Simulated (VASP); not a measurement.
**A VASP study of InSe (LDA): structure first, properties next**

Wanted: the relaxed cell of InSe and its properties. The steps: relaxing cell and atoms (LDA), second relaxation, single point with fields (LDA), bands along the symmetry lines (LDA), total and projected DOS (LDA), zone-centre phonons (LDA), independent-particle dielectric function (LDA), core levels (LDA), bands along the symmetry lines (LDA + SOC) and bands along the symmetry lines (HSE06). The start is a cell from a database of measured crystal structures.

Main program and level: VASP 6.6.1; LDA; plane waves and PAW (In_d, Se), in the first sound run; inputs show where later runs differ.

Most raw output is cut from this account.

## Step 1: Starting point

Before any relaxation, the start is as follows. The structure is trigonal, space group R3m (No. 160). The conventional cell has a = 4.000 Å, b = 4.000 Å, c = 24.950 Å, α = 90.00°, β = 90.00°, γ = 120.00°. Nearest to In lie 3 Se at 2.64 Å and 1 In at 2.80 Å. Nearest to Se lie 3 In at 2.64 Å. Nearest to Se lie 3 In at 2.64 Å. Farther neighbours and most contacts between anions are not listed.

Structure file:

```xyz
4
Lattice="2.0000 1.1547 8.3167 -2.0000 1.1547 8.3167 0.0000 -2.3094 8.3167" Properties=species:S:1:pos:R:3 pbc="T T T"
In    0.0000    0.0000    0.0000
In    0.0000    0.0000    2.7994
Se    0.0000    0.0000   15.3567
Se    0.0000    0.0000   20.7085
```

## Step 2: Relaxing cell and atoms (LDA)

Properties are meant for the cell that this level of theory prefers, so cell and atoms are relaxed first (ISIF = 3) until forces and stress are small; EDIFFG sets the threshold. LDA, the lowest rung, knows the local density alone.

File INCAR:

```
SYSTEM = InSe
PREC = Accurate
ENCUT = 400
EDIFF = 1E-06
NELM = 100
ISMEAR = 0
SIGMA = 0.05
LREAL = .FALSE.
ALGO = Normal
GGA = CA
NBANDS = 25
LORBIT = 11
LWAVE = .FALSE.
LCHARG = .FALSE.
KPAR = 4
IBRION = 2
NSW = 60
ISIF = 3
EDIFFG = -0.01
```

File POSCAR:

```
InSe
1.0
    2.0000000000      1.1547005384      8.3166666667
   -2.0000000000      1.1547005384      8.3166666667
    0.0000000000     -2.3094010768      8.3166666667
In Se
2 2
Direct
    0.0000000000      0.0000000000      0.0000000000
    0.1122000000      0.1122000000      0.1122000000
    0.6155000000      0.6155000000      0.6155000000
    0.8300000000      0.8300000000      0.8300000000
```

File KPOINTS:

```
Automatic mesh
0
Gamma
7 7 7
0 0 0
```

The projector-augmented-wave data sets are In_d and Se (LDA family, release 64).

Run with:

```bash
mpirun -np 4 vasp_std
```

The job ended after 17 min (4 MPI ranks of AMD EPYC 7R43, shared host; peak memory 1.4 GiB; 66 min of CPU time).

The gap is read on the k-mesh alone, so it is an upper bound where the band edges lie off the mesh. The bonds form layers, held to each other by dispersion, which LDA lacks; its overbinding stands in for it by accident. The run keeps the 6 symmetry operations of its start, so it cannot find a distortion of lower symmetry.

Step by step:

| step | energy less that of the first step (eV) | largest force (eV/Å) | pressure (GPa) | volume (Å³) |
| --- | --- | --- | --- | --- |
| 1 | 0.0000 | 0.1110 | -1.33 | 115.24 |
| 2 | -0.0129 | 0.1612 | 0.59 | 111.31 |
| 3 | -0.0146 | 0.1256 | 0.10 | 112.28 |
| 4 | -0.0146 | 0.1262 | 0.05 | 112.34 |
| 5 | -0.0159 | 0.0332 | -0.05 | 112.25 |
| 6 | -0.0159 | 0.0361 | -0.04 | 112.26 |
| 7 | -0.0161 | 0.0336 | -0.02 | 112.13 |
| 8 | -0.0164 | 0.0258 | 0.07 | 111.76 |
| 9 | -0.0162 | 0.0328 | 0.22 | 111.02 |
| 10 | -0.0165 | 0.0288 | 0.13 | 111.50 |
| 11 | -0.0166 | 0.0284 | 0.08 | 111.51 |
| 12 | -0.0167 | 0.0336 | -0.02 | 111.57 |
| 13 | -0.0167 | 0.0345 | -0.05 | 111.58 |
| 14 | -0.0169 | 0.0251 | -0.04 | 111.53 |
| 15 | -0.0171 | 0.0072 | 0.01 | 111.37 |
| 16 | -0.0172 | 0.0189 | 0.01 | 111.30 |
| 17 | -0.0172 | 0.0289 | 0.03 | 111.25 |
| 18 | -0.0172 | 0.0052 | -0.01 | 111.25 |

| conventional cell, symmetrised | before | after | change |
| --- | --- | --- | --- |
| a (Å) | 4.000 | 3.978 | -0.5 % |
| b (Å) | 4.000 | 3.978 | -0.5 % |
| c (Å) | 24.950 | 24.351 | -2.4 % |
| volume (Å³/atom) | 28.81 | 27.81 | -3.5 % |

The atoms that moved most (Å, as changes of fractional coordinates times the final cell):

| atom | dx | dy | dz | length |
| --- | --- | --- | --- | --- |
| Se3 | 0.000 | 0.000 | -0.029 | 0.029 |
| Se4 | 0.000 | 0.000 | 0.029 | 0.029 |
| In2 | 0.000 | 0.000 | 0.007 | 0.007 |
| In1 | 0.000 | 0.000 | -0.006 | 0.006 |

Final coordinates:

```xyz
4
Lattice="1.9891 1.1484 8.1169 -1.9891 1.1484 8.1169 0.0000 -2.2969 8.1169" Properties=species:S:1:pos:R:3 pbc="T T T"
In    0.0000    0.0000   -0.0064
In    0.0000    0.0000    2.7390
Se    0.0000    0.0000   14.9588
Se    0.0000    0.0000   20.2396
```

Numbers from this step:

- electrons: 38
- bands: 25
- irreducible k-points: 44
- symmetry operations: 6
- free energy (TOTEN): -16.67 eV
- Fermi energy: 4.606 eV
- pressure: -0.006552 GPa
- metallic: no
- valence top at k: -0.4286, 0.4286, 0.4286
- conduction bottom at k: 0.4286, 0.4286, 0.4286
- least direct gap at k: 0.4286, 0.4286, 0.4286
- SCF cycles over all ionic steps: 111
- gap on the k-mesh: 0.6195 eV
- least direct gap on the k-mesh: 0.6850 eV

It ends with a largest force of 0.005 eV/Å and a pressure of -0.01 GPa. The volume lies -3.5 % from that of the database's start, which holds the thermal and zero-point expansion of its experiment. LDA is known to overbind.

## Step 3: Second relaxation

A relaxation keeps the plane waves of the cell it began with, so it is repeated from the new cell, on a basis made for it.

INCAR is that of step 2.

File POSCAR:

```
InSe
1.0
    1.9891432120      1.1484323689      8.1168788165
   -1.9891432120      1.1484323689      8.1168788165
    0.0000000000     -2.2968647379      8.1168788165
In Se
2 2
Direct
    0.9997355226      0.9997355226      0.9997355226
    0.1124797181      0.1124797181      0.1124797181
    0.6143096607      0.6143096607      0.6143096607
    0.8311750986      0.8311750986      0.8311750986
```

KPOINTS is that of step 2.

Run with:

```bash
mpirun -np 4 vasp_std
```

It took 2 min on 4 MPI ranks; peak memory 1.3 GiB.

Little changed from the start: no atom moved by 0.005 Å and no cell edge by 0.1 %.

Numbers from this step:

```yaml
pressure: -0.01445 GPa
scf_cycles_over_all_ionic_steps: 13
gap_on_the_k_mesh: 0.6193 eV
```

It ends with a largest force of 0.005 eV/Å and a pressure of -0.01 GPa. The volume moved by under 0.01 %: the run met its threshold at the first step.

## Step 4: Single point with fields (LDA)

The relaxed cell gets a fresh self-consistent run, on a basis set for its own volume, to fix the density and to check the remaining stress.

Edit INCAR of step 3 so:

```diff
@@ -13,7 +13,5 @@
 LWAVE = .FALSE.
-LCHARG = .FALSE.
-KPAR = 4
-IBRION = 2
-NSW = 60
-ISIF = 3
-EDIFFG = -0.01
+LCHARG = .TRUE.
+ISIF = 2
+LELF = .TRUE.
+LVHAR = .TRUE.
```

POSCAR is that of step 3.

KPOINTS is that of step 3.

Run with:

```bash
mpirun -np 4 vasp_std
```

It took 2.8 min on 4 MPI ranks; peak memory 0.71 GiB; 11 min of CPU time.

This step gave:

```
SCF cycles                     : 13
bands                          : 28
Fermi energy                   : 4.634 eV
pressure                       : -0.02060 GPa
least direct gap on the k-mesh : 0.6849 eV
```

Valence electrons inside each PAW sphere by angular momentum. Sphere charges, by row:

| atom | s (e) | p (e) | d (e) | tot (e) |
| --- | --- | --- | --- | --- |
| In1 | 0.876 | 0.704 | 9.884 | 11.46 |
| In2 | 0.876 | 0.706 | 9.884 | 11.47 |
| Se3 | 1.48 | 2.333 | 0.025 | 3.838 |
| Se4 | 1.479 | 2.334 | 0.026 | 3.839 |

ELF in the ac plane of the conventional cell at fractional y = 0.000, with atoms of In and Se within 0.2 Å of it. It is the smooth field of the valence electrons, not physical close to the nuclei.

Ten even steps from '0' (0.01) to '9' (0.86), each cell a mean:
```
22333211123332
44443200124444
00232222223310
22235677764322
00123566543100
00001222211000
00135788864200
00123444443100
00012233322100
00012333332100
00122223222100
00135677664200
00013577642100
88742100013578
78997411258998
78875322236788
22222333322222
00012344432100
55543222223455
78997421258997
99986200147999
43211233211233
11135788764211
11233455543321
```
Columns run along a (4.0 Å), rows up along c (24.4 Å), edges of the conventional cell, whose origin can differ from the input's. Atoms in or near the plane, at fractional coordinates: In at (0.00, 0.00), In at (0.00, 0.89), Se at (0.00, 0.39), Se at (0.00, 0.17).

Valence density in the ac plane of the conventional cell at fractional y = 0.000, with atoms of In and Se within 0.2 Å of it. It is the smooth field of the valence electrons, not physical close to the nuclei.

Ten steps, logarithmic in the rise over the least value, from '_' (0.01 × 1e0 e/Å³) to '@' (8.59 × 1e0 e/Å³), each cell a mean:
```
%%##**--::..____....::==**%%
====--::..________....::--==
@@@@##==::........::--++%%@@
**++==--::::::::::::::--==**
______......::::::....______
__________..........________
______..::::------::....____
______..::::------::....____
________....::::::....______
________............________
______....::::--::::....____
______..::--------::::..____
________..::::::::....______
----::....__________..::----
..==++==--........::--====--
======--::::::::::::----====
............::::::..........
________............________
::::::::::::::::::::::::::::
::======--::....::::--====--
======--::..______..::--====
......____........____......
::......::::::::::::::....::
@@%%**==::::::::::::--++##%%
```
Columns run along a (4.0 Å), rows up along c (24.4 Å), edges of the conventional cell, whose origin can differ from the input's. Atoms in or near the plane, at fractional coordinates: In at (0.00, 0.00), In at (0.00, 0.89), Se at (0.00, 0.39), Se at (0.00, 0.17).

Electrostatic potential energy in the ac plane of the conventional cell at fractional y = 0.000, with atoms of In and Se within 0.2 Å of it. With pseudopotentials it is smooth inside the atoms' cores, unlike the true potential.

Values in eV, 24 rows by 14 columns, each cell a mean:
```
-43 -39 -29 -10  -1   2   3   3   2   1  -3 -18 -34 -42
-16 -12  -6  -1   1   3   3   3   3   2   1  -2  -8 -14
-55 -54 -48 -20  -3   1   2   2   2   0  -7 -33 -52 -55
-28 -24 -14  -4   0   0  -1  -1   0   0  -1  -8 -19 -26
  3   3   3   3   3   2   1   1   2   3   3   3   3   3
  4   4   4   4   4   4   4   4   4   4   4   4   4   4
  4   4   4   3   2   0  -1  -2  -1   1   2   3   4   4
  3   3   3   2   0  -1  -3  -3  -2  -1   1   2   3   3
  3   3   3   2   1   0  -1  -1   0   0   1   2   3   3
  3   3   3   3   2   2   1   1   1   2   3   3   3   3
  3   3   2   1   0  -1  -2  -3  -2  -1   1   2   3   3
  4   4   3   2   1  -1  -2  -3  -2   0   1   3   3   4
  4   4   4   4   3   2   1   1   2   3   3   4   4   4
 -6  -4   0   2   4   4   4   4   4   4   3   2  -1  -5
-42 -49 -40 -11  -1   2   3   3   3   1  -3 -23 -46 -47
-25 -21 -11  -2  -1  -1  -2  -2  -1  -1  -1  -5 -16 -24
  3   3   3   2   1   0  -1  -1  -1   0   2   3   3   3
  4   4   3   3   2   2   1   1   1   2   3   3   4   4
  0   0   1   1   0  -1  -2  -3  -2  -1   1   1   1   0
-41 -43 -33  -9  -1   0   0   0   1   0  -3 -19 -39 -43
-33 -31 -19  -4   2   3   4   4   4   3   0 -10 -25 -32
  3   3   4   4   4   4   4   4   4   4   4   4   4   3
 -2  -1   1   2   1   0  -1  -1   0   1   2   1   0  -1
-51 -48 -38 -15  -2   0   1   1   1   0  -5 -25 -43 -50
```
Columns run along a (4.0 Å; values clipped at the 3rd and 97th percentile), rows up along c (24.4 Å), edges of the conventional cell, whose origin can differ from the input's. Atoms in or near the plane, at fractional coordinates: In at (0.00, 0.00), In at (0.00, 0.89), Se at (0.00, 0.39), Se at (0.00, 0.17).

In this run the pressure is -0.02 GPa, small enough to go on.

## Step 5: Bands along the symmetry lines (LDA)

Levels along the symmetry lines show where the bands peak and cross; KPOINTS_OPT computes them in the converged potential.

File INCAR:

```
SYSTEM = InSe
PREC = Accurate
ENCUT = 400
EDIFF = 1E-06
NELM = 100
ISMEAR = 0
SIGMA = 0.05
LREAL = .FALSE.
ALGO = Normal
GGA = CA
NBANDS = 33
LORBIT = 11
LWAVE = .FALSE.
LCHARG = .FALSE.
KPAR = 4
```

POSCAR is that of step 4.

KPOINTS is that of step 4.

File KPOINTS_OPT:

```
Line mode
16
Line-mode
Reciprocal
  0.00000000   0.00000000   0.00000000 GAMMA
  0.50000000   0.00000000   0.00000000 L

  0.50000000   0.00000000   0.00000000 L
  0.50000000   0.18001237  -0.18001237 B1

  0.81998763   0.50000000   0.18001237 B
  0.50000000   0.50000000   0.50000000 Z

  0.50000000   0.50000000   0.50000000 Z
  0.00000000   0.00000000   0.00000000 GAMMA

  0.00000000   0.00000000   0.00000000 GAMMA
  0.34000618   0.00000000  -0.34000618 X

  0.65999382   0.34000618   0.00000000 Q
  0.50000000   0.50000000   0.00000000 F

  0.50000000   0.50000000   0.00000000 F
  0.65999382   0.65999382   0.18001237 P1

  0.65999382   0.65999382   0.18001237 P1
  0.50000000   0.50000000   0.50000000 Z

  0.50000000   0.00000000   0.00000000 L
  0.81998763   0.34000618   0.34000618 P
```

Run with:

```bash
mpirun -np 4 vasp_std
```

Run time: 5.7 min. Hardware: 4 MPI ranks; peak memory 1.4 GiB; 22 min of CPU time.

Spin-orbit coupling is off here; with elements this heavy it splits and shifts levels by tenths of an eV or more.

This step gave:

| Item | Value |
| --- | --- |
| bands | 33 |
| Fermi energy | 4.612 eV |
| pressure | -0.02429 GPa |
| least gap on mesh and path | 0.1867 eV |
| least direct gap on mesh and path | 0.1887 eV |
| valence top at k | 0.5107, 0.5107, 0.4787 |
| conduction bottom at k | 0.5, 0.5, 0.5 |
| least direct gap at k | 0.5, 0.5, 0.5 |

Electronic bands along the path, in eV, zero at the valence-band top; v1 is the highest filled band, c1 the lowest empty one:

| point | v4 | v3 | v2 | v1 | c1 | c2 | c3 | c4 |
| --- | --- | --- | --- | --- | --- | --- | --- | --- |
| Γ | -1.49 | -1.49 | -1.31 | -1.31 | 1.70 | 1.91 | 4.16 | 4.16 |
| 0.53 of the way | -2.17 | -2.08 | -1.92 | -1.18 | 1.64 | 2.02 | 3.75 | 4.16 |
| L | -2.67 | -2.58 | -2.36 | -1.80 | 0.90 | 1.89 | 3.56 | 3.89 |
| 0.53 of the way | -3.68 | -3.19 | -2.34 | -1.63 | 1.78 | 2.24 | 3.11 | 4.24 |
| B1 | -3.91 | -2.75 | -2.45 | -1.92 | 1.44 | 2.41 | 3.18 | 4.30 |
| jump to B | -3.91 | -2.75 | -2.45 | -1.92 | 1.44 | 2.41 | 3.18 | 4.30 |
| 0.47 of the way | -3.10 | -2.79 | -2.33 | -0.92 | 2.31 | 2.51 | 3.90 | 4.23 |
| Z | -1.57 | -1.22 | -1.22 | 0.00 | 0.19 | 1.96 | 4.04 | 4.04 |
| 0.53 of the way | -1.53 | -1.26 | -1.26 | -1.15 | 1.21 | 1.97 | 4.10 | 4.10 |
| Γ | -1.49 | -1.49 | -1.31 | -1.31 | 1.70 | 1.91 | 4.16 | 4.16 |
| 0.53 of the way | -2.74 | -2.73 | -1.79 | -1.12 | 1.96 | 2.29 | 3.23 | 4.32 |
| X | -3.94 | -2.80 | -2.42 | -1.88 | 1.52 | 2.24 | 3.27 | 4.25 |
| jump to Q | -3.94 | -2.80 | -2.42 | -1.88 | 1.52 | 2.24 | 3.27 | 4.25 |
| 0.53 of the way | -3.00 | -2.86 | -2.65 | -1.73 | 1.43 | 1.94 | 3.44 | 3.96 |
| F | -2.90 | -2.76 | -2.13 | -1.65 | 0.90 | 1.88 | 3.12 | 3.33 |
| 0.53 of the way | -2.87 | -2.75 | -2.15 | -1.72 | 1.00 | 1.80 | 3.12 | 3.43 |
| P1 | -2.80 | -2.73 | -2.17 | -1.85 | 1.19 | 1.66 | 3.17 | 3.61 |
| 0.53 of the way | -3.00 | -2.14 | -1.65 | -0.57 | 1.83 | 2.41 | 3.77 | 4.19 |
| Z | -1.57 | -1.22 | -1.22 | 0.00 | 0.19 | 1.96 | 4.04 | 4.04 |
| jump to L | -2.67 | -2.58 | -2.36 | -1.80 | 0.90 | 1.89 | 3.56 | 3.89 |
| 0.53 of the way | -2.65 | -2.63 | -2.27 | -1.92 | 1.15 | 1.66 | 3.37 | 3.86 |
| P | -2.80 | -2.73 | -2.17 | -1.85 | 1.19 | 1.66 | 3.17 | 3.61 |

Of the projections kept (In, Se), the largest for each band there; the rest of the weight can lie on other orbitals:

| point | v4 | v3 | v2 | v1 | c1 | c2 | c3 | c4 |
| --- | --- | --- | --- | --- | --- | --- | --- | --- |
| Γ | Se 0.87 | Se 0.87 | Se 0.84 | Se 0.84 | Se 0.63 | In 0.68 | In 0.82 | In 0.82 |
| L | Se 0.67 | Se 0.80 | Se 0.74 | Se 0.60 | In 0.56 | In 0.54 | In 0.62 | In 0.66 |
| B1 | Se 0.71 | Se 0.72 | Se 0.73 | In 0.53 | In 0.58 | In 0.58 | Se 0.52 | Se 0.51 |
| B | Se 0.71 | Se 0.72 | Se 0.73 | In 0.53 | In 0.58 | In 0.58 | Se 0.52 | Se 0.51 |
| Z | Se 0.85 | Se 0.86 | Se 0.86 | Se 0.72 | Se 0.52 | In 0.59 | In 0.83 | In 0.83 |
| Γ | Se 0.87 | Se 0.87 | Se 0.84 | Se 0.84 | Se 0.63 | In 0.68 | In 0.82 | In 0.82 |

The path lowers the gap by 0.43 eV against the mesh alone, so a band edge lies off the mesh.

## Step 6: Total and projected DOS (LDA)

A density of states needs more k-points than a total energy; ISMEAR = -5 takes tetrahedra, and LORBIT projects the states on the PAW spheres. The mesh is finer than in the run before.

Edit INCAR of step 5 so:

```diff
@@ -5,3 +5,3 @@
 NELM = 100
-ISMEAR = 0
+ISMEAR = -5
 SIGMA = 0.05
@@ -15 +15,2 @@
 KPAR = 4
+NEDOS = 2001
```

POSCAR is that of step 5.

File KPOINTS:

```
Automatic mesh
0
Gamma
10 10 10
0 0 0
```

Run with:

```bash
mpirun -np 4 vasp_std
```

Wall time 4.6 min (4 MPI ranks); peak memory 1.8 GiB.

Numbers from this step:

| Property | Result |
| --- | --- |
| irreducible k-points | 116 |
| Fermi energy | 4.557 eV |
| pressure | -0.03681 GPa |
| valence top at k | 0.5, 0.5, 0.5 |
| gap on the k-mesh | 0.1880 eV |
| least direct gap on the k-mesh | 0.1880 eV |

The density of states has structure finer than the step of the table below, so its rows give means over 1 eV, whole bins alone (the curve runs from -12.0 to 6.51 eV). Peaks (eV: height): total -6.5: 5.65, -6.3: 5.19, -2.3: 5.10, 4.3: 6.77; Se p -5.8: 0.950, -3.9: 1.14, -2.3: 2.18, 1.9: 0.978; In p -1.8: 0.629, 3.7: 1.01, 4.2: 1.60, 5.7: 0.681; In s -6.5: 2.45, -6.3: 2.08, -5.8: 1.14, 2.0: 0.888; Se s -6.3: 0.369, -4.5: 0.0702, 1.9: 0.112, 3.7: 0.133.

States under -12.0 eV and over 6.5 eV are left out. Density of states against energy, zero at the valence-band top; means over each step; values in states/eV/cell:

| energy (eV) | total | Se p | In p | In s | Se s | Se d |
| --- | --- | --- | --- | --- | --- | --- |
| -8 | 0 | 0 | 0 | 0 | 0 | 0 |
| -7 | 0.833 | 0.121 | 0.00941 | 0.354 | 0.0186 | 0.00365 |
| -6 | 2.11 | 0.355 | 0.0713 | 0.734 | 0.0896 | 0.00783 |
| -5 | 0.767 | 0.187 | 0.0244 | 0.212 | 0.0391 | 0.00304 |
| -4 | 2.07 | 0.649 | 0.218 | 0.121 | 0.0345 | 0.00417 |
| -3 | 2.99 | 1.15 | 0.337 | 0.0647 | 0.0222 | 0.00987 |
| -2 | 3.88 | 1.62 | 0.469 | 0.0817 | 0.0274 | 0.0124 |
| -1 | 1.22 | 0.476 | 0.184 | 0.0446 | 0.00760 | 0.00260 |
| 0 | 0.107 | 0.0469 | 0.0132 | 0.00356 | 0.00170 | 8.5e-5 |
| 1 | 0.505 | 0.0838 | 0.0410 | 0.0745 | 0.0202 | 0.00820 |
| 2 | 3.21 | 0.673 | 0.239 | 0.598 | 0.0762 | 0.0581 |
| 3 | 1.26 | 0.143 | 0.233 | 0.0587 | 0.0367 | 0.0363 |
| 4 | 4.13 | 0.487 | 0.924 | 0.116 | 0.0594 | 0.160 |
| 5 | 1.16 | 0.138 | 0.280 | 0.0498 | 0.0122 | 0.0659 |
| 6 | 2.28 | 0.154 | 0.564 | 0.0183 | 0.0341 | 0.157 |

The gap on this mesh is 0.19 eV. In the top eV of the valence band the largest shares in the PAW spheres are Se p 41 % and In p 13 %; in the lowest eV of the conduction band, Se p 17 %, In s 17 % and In p 7 %. The rest lies in smaller channels or between the spheres.

## Step 7: Zone-centre phonons (LDA)

Zone-centre modes test whether the atoms sit at a minimum within this cell. IBRION = 8 takes the force constants from linear response, which needs tightly converged orbitals.

File INCAR:

```
SYSTEM = InSe
PREC = Accurate
ENCUT = 400
EDIFF = 1E-08
NELM = 100
ISMEAR = 0
SIGMA = 0.05
LREAL = .FALSE.
ALGO = Normal
GGA = CA
NBANDS = 25
LORBIT = 11
LWAVE = .FALSE.
LCHARG = .FALSE.
KPAR = 4
IBRION = 8
ISIF = 2
```

POSCAR is that of step 6.

File KPOINTS:

```
Automatic mesh
0
Gamma
7 7 7
0 0 0
```

Run with:

```bash
mpirun -np 4 vasp_std
```

Run time: 51 min. Hardware: 4 MPI ranks.

The run was cut off at its time limit.

More ranks or a longer limit would be the way on.

(Continued in part 2 of 2.)

[Lines on the potential files, build, host, timing and source positions are cut from VASP's logs without a mark.]

[Logs are printed without paths, hosts, clocks, repeated set-up lines and the standing remarks that a program may print on its own settings, such as how far it seeks lower states.]

[Hosts, paths, dates, database ids (printed as entryN), source tags and the programs' standing remarks are cut or masked in the printed files.]

[A measured line is paired with the nearest computed mode of its activity, which favours agreement.]

[In band tables of VASP the shares of atoms and orbitals are scaled to a sum of 1 inside the atoms' spheres.]
